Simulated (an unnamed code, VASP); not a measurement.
# Cross-check of ErAs between VASP and the unnamed code, part 3 of 3

Wanted: the spread between two codes on one cell, functional and k mesh. The cell is taken from a series of runs on this material, whose earlier steps may have relaxed, scaled, displaced or heated it; both programs get it as it stands.

VASP 6.6.1 and the unnamed code.

So far: Set-up; the unnamed code: relaxation of cell and atoms, BLYP with D3(BJ); VASP: relaxation of cell and atoms, BLYP with D3(BJ); Comparison.

In doubt: a part-filled 4f shell, where there is one, can sit in one of many states (step 5), so energies may not be the lowest and differences between runs may mislead.

### Step 5. The unnamed code: relaxation of cell and atoms, PBE with D3(BJ)

Level of this step: the unnamed code beside VASP: Kohn-Sham DFT, plane waves, PBE with D3(BJ) (unnamed code).

The relaxed volume is the usual yardstick between codes: in a stiff, nearly cubic crystal its relative difference is about their pressure difference at one cell divided by the bulk modulus.

The cell is taken from a series of runs on this material, whose earlier steps may have relaxed, scaled, displaced or heated it; both programs get it as it stands.

Input file input.yaml:

```yaml
crystal:
  lattice:
    - [0.0, 2.8742697483, 2.8742697483]
    - [2.8742697483, 0.0, 2.8742697483]
    - [2.8742697483, 2.8742697483, 0.0]
  atoms:
    - { symbol: Er, position: [0.5, 0.5, 0.5], spin: 3.0 }
    - { symbol: As, position: [0.0, 0.0, 0.0] }
kpoints:
  mp_grid: { grid: [10, 10, 10] }
hamiltonian:
  xc: pbe
  dispersion: d3bj
scf:
  occupations: { method: gaussian, width: 0.1 }
output:
  forces: true
  stress: true
  eigenvalues: true
  populations: true
magnetization:
  spin_polarized: true
relax:
  adjacent_minimum: "off"
  f_tol: 0.005
  max_steps: 60
  cell: { stress_tol: 0.03 }
```

Launch:

```console
> dft run input.yaml --threads 4 --pin off --max-ram 8192MiB --backend cpu --events-out ev --progress --plain --runs-dir out
```

Numbers of over 12 decimals in the logs are rounded to 6 here.

The program printed:

```text
[...]
Crystal: 2 atoms, lattice volume = 47.491 Å³
Basis set: ecut = 420 eV, 941 PW (Γ), exchange–correlation on 60×60×60 points (8 copies of the dense FFT grid, shifted against one another)
Bands: 24, of which v1, the nominal top of the filled ones, is band 19 counted from 1 (18 counted from 0)
Symmetry: 48 space group operations
[...]
cell:  # Å, volume = 47.3506 Å³
    - [0, 2.871432, 2.871432]
    - [2.871432, 0, 2.871432]
    - [2.871432, 2.871432, 0]
  atoms:
    - { symbol: Er, position: [0.5, 0.5, 0.5] }
    - { symbol: As, position: [0, 0, 0] }
--- Löwdin populations: 2 sites ---
  site symbol       q [e]    m [muB]
     0     Er     21.8775     2.7003
     1     As     15.0760     0.0837
  spilling = 0.001258 (of n_electrons = 37.000000)
[key lines of the parts left out:]
SCF converged after 8 iterations
Magnetization: 2.7968 μB (19.8984 up, 17.1016 down)
Free energy (F): -16946.729476 eV
Fermi energy:    12.260990 eV
P = ⅓ Tr σ = -0.0013 GPa (-0.013 kbar)
```

It took 58 s on 4 threads of Intel Xeon at 2.50GHz (Skylake/Cascade Lake), shared host; peak memory 0.49 GiB.

### Step 6. VASP: relaxation of cell and atoms, PBE with D3(BJ)

The same cell, functional, mesh and smearing now go to VASP, with its own data sets.

Input file INCAR:

```
SYSTEM = ErAs
PREC = Accurate
ENCUT = 600
EDIFF = 1E-07
NELM = 200
ISMEAR = 0
SIGMA = 0.1
LREAL = .FALSE.
ALGO = Normal
GGA = PE
IVDW = 12
NBANDS = 22
ISPIN = 2
MAGMOM = 2.71 0.04
LASPH = .TRUE.
LMAXMIX = 6
AMIX = 0.2
BMIX = 1E-04
AMIX_MAG = 0.8
BMIX_MAG = 1E-04
LORBIT = 11
LWAVE = .FALSE.
LCHARG = .FALSE.
ISIF = 3
IBRION = 2
NSW = 80
EDIFFG = -0.005
GGA_COMPAT = .FALSE.
NELMIN = 4
KPAR = 2
```

Input file POSCAR:

```
ErAs
1.0
    0.0000000000      2.8742700000      2.8742700000
    2.8742700000      0.0000000000      2.8742700000
    2.8742700000      2.8742700000      0.0000000000
Er As
1 1
Direct
    0.5000000000      0.5000000000      0.5000000000
    0.0000000000      0.0000000000      0.0000000000
```

Input file KPOINTS:

```
Automatic mesh
0
Gamma
10 10 10
0 0 0
```

PAW data sets: Er and As (PBE family, release 64).

Launch:

```console
> mpirun -np 2 vasp_std
```

The program printed:

```text
[banner, memory and clock lines left out]
running    2 mpi-ranks, on    1 nodes
[...]
LDA part: xc-table for (Slater+PW92), standard interpolation
 POSCAR, INCAR and KPOINTS ok, starting setup
[...]
entering main loop
       N       E                     dE             d eps       ncg     rms          rms(c)
DAV:   1     0.179039594229E+03    0.17904E+03   -0.10676E+04  6222   0.730E+03
DAV:   2     0.207926056534E+02   -0.15825E+03   -0.14670E+03  6308   0.673E+02
DAV:   3    -0.760251295580E+01   -0.28395E+02   -0.27434E+02  5796   0.156E+02
DAV:   4    -0.120038851134E+02   -0.44014E+01   -0.43379E+01  7936   0.506E+01
[...]
DAV:  23    -0.123718069201E+02    0.20257E-06   -0.34745E-07  5158   0.242E-02    0.110E-02
DAV:  24    -0.123718068020E+02    0.11812E-06   -0.42118E-07  4184   0.217E-02    0.409E-03
DAV:  25    -0.123718067672E+02    0.34735E-07   -0.12599E-07  3922   0.109E-02
   1 F= -.13183461E+02 E0= -.13152943E+02  d E =-.131835E+02  mag=     2.7678
[...]
DAV:  17    -0.123739729044E+02   -0.32569E-08   -0.71228E-08  2830   0.105E-02
   2 F= -.13183471E+02 E0= -.13152943E+02  d E =-.975246E-05  mag=     2.7676
 trial-energy change:   -0.000010  1 .order   -0.000012   -0.000090    0.000065
 step:   0.5556(harm=  0.5779)  dis= 0.00000  next Energy=   -13.183486 (dE=-0.245E-04)
[...]
N       E                     dE             d eps       ncg     rms          rms(c)
DAV:   1    -0.123763098025E+02   -0.23369E-02   -0.14202E-02  5938   0.384E+00    0.118E+00
DAV:   2    -0.123832543461E+02   -0.69445E-02   -0.64841E-02  5412   0.111E+01    0.221E+00
DAV:   3    -0.123731429437E+02    0.10111E-01   -0.44029E-02  5560   0.791E+00    0.231E-01
DAV:   4    -0.123731290154E+02    0.13928E-04   -0.57445E-04  7718   0.495E-01    0.109E-01
[...]
DAV:  11    -0.123730268750E+02   -0.25587E-06   -0.19580E-06  8008   0.332E-02    0.230E-02
DAV:  12    -0.123730272221E+02   -0.34715E-06   -0.21052E-06  8078   0.250E-02    0.122E-02
DAV:  13    -0.123730272903E+02   -0.68160E-07   -0.26643E-07  5192   0.695E-03
   3 F= -.13183482E+02 E0= -.13152958E+02  d E =-.204079E-04  mag=     2.7677
[...]
reached required accuracy - stopping structural energy minimisation
```

OUTCAR, selected parts (step 6):

```text
 Edisp (eV)   -0.80950

 Edisp (eV)   -0.81045

  Total       0.00551     0.00551     0.00551     0.00000    -0.00000     0.00000
  in kB       0.18579     0.18579     0.18579     0.00000    -0.00000     0.00000
  external pressure =        0.19 kB  Pullay stress =        0.00 kB

 POSITION                                       TOTAL-FORCE (eV/Angst)
 -----------------------------------------------------------------------------------
      2.87563      2.87563      2.87563        -0.000000     -0.000000      0.000000
      0.00000      0.00000      0.00000         0.000000      0.000000     -0.000000
 -----------------------------------------------------------------------------------
    total drift:                               -0.000000     -0.000000      0.000000

  FREE ENERGIE OF THE ION-ELECTRON SYSTEM (eV)
  ---------------------------------------------------
  free  energy   TOTEN  =       -13.1834816772 eV

  energy  without entropy=      -13.1224346418  energy(sigma->0) =      -13.15295816

 magnetization (x)
# of ion       s       p       d       f       tot
--------------------------------------------------
    1        0.001  -0.018   0.040   2.618   2.642
    2       -0.000   0.025   0.001   0.000   0.026
--------------------------------------------------
tot          0.001   0.007   0.041   2.618   2.668

[... 2 parts as in an earlier step ...]

[... 2 further parts left out ...]
[key lines of the parts left out:]
E-fermi :   3.1142
```

### Step 7. Differences

What differs besides the data sets and the points named for the pairs above, as far as they apply: the data sets hold 37 valence electrons in the unnamed code (on its default PAW (the set named soft_2) files) and 27 in VASP. Total energies have different zeros and are not compared.

Compared:

| quantity | unnamed code | VASP | difference |
| --- | --- | --- | --- |
| volume (Å³) | 47.35 | 47.56 | -0.44 % |
| edge a after relaxation, in the typed setting (Å) | 4.061 | 4.067 | -0.15 % |
| total moment (μB) | 2.80 | 2.77 | +0.03 |
| moment on Er1 (μB) | 2.71 | 2.64 | +0.07 |

### Step 8. What came out

```yaml
difference_in_volume_relaxation_of_cell_and_atoms_blyp_with_d3_bj: -0.85 %
difference_in_volume_relaxation_of_cell_and_atoms_pbe_with_d3_bj: -0.44 %
```

What this shows: The difference in volume is -0.85 % (relaxation of cell and atoms, BLYP with D3(BJ)), within the 1.2 % picked in this series as the mark of a large difference, as far as the stopping tolerances let one tell. The data sets hold unlike numbers of valence electrons (37 in the unnamed code and 27 in VASP), so part of the differences may come from the potentials. How closely two codes agree says nothing of how well the functional describes the real material.

[Lines on the potential files, build, host, timing and source positions are cut from VASP's logs without a mark.]

[Logs are printed without paths, hosts, clocks, repeated set-up lines and the standing remarks that a program may print on its own settings, such as how far it seeks lower states.]

[Hosts, paths, dates, database ids (printed as entryN), source tags and the programs' standing remarks are cut or masked in the printed files.]

[VASP runs that did not converge can be left out without a line of their own.]
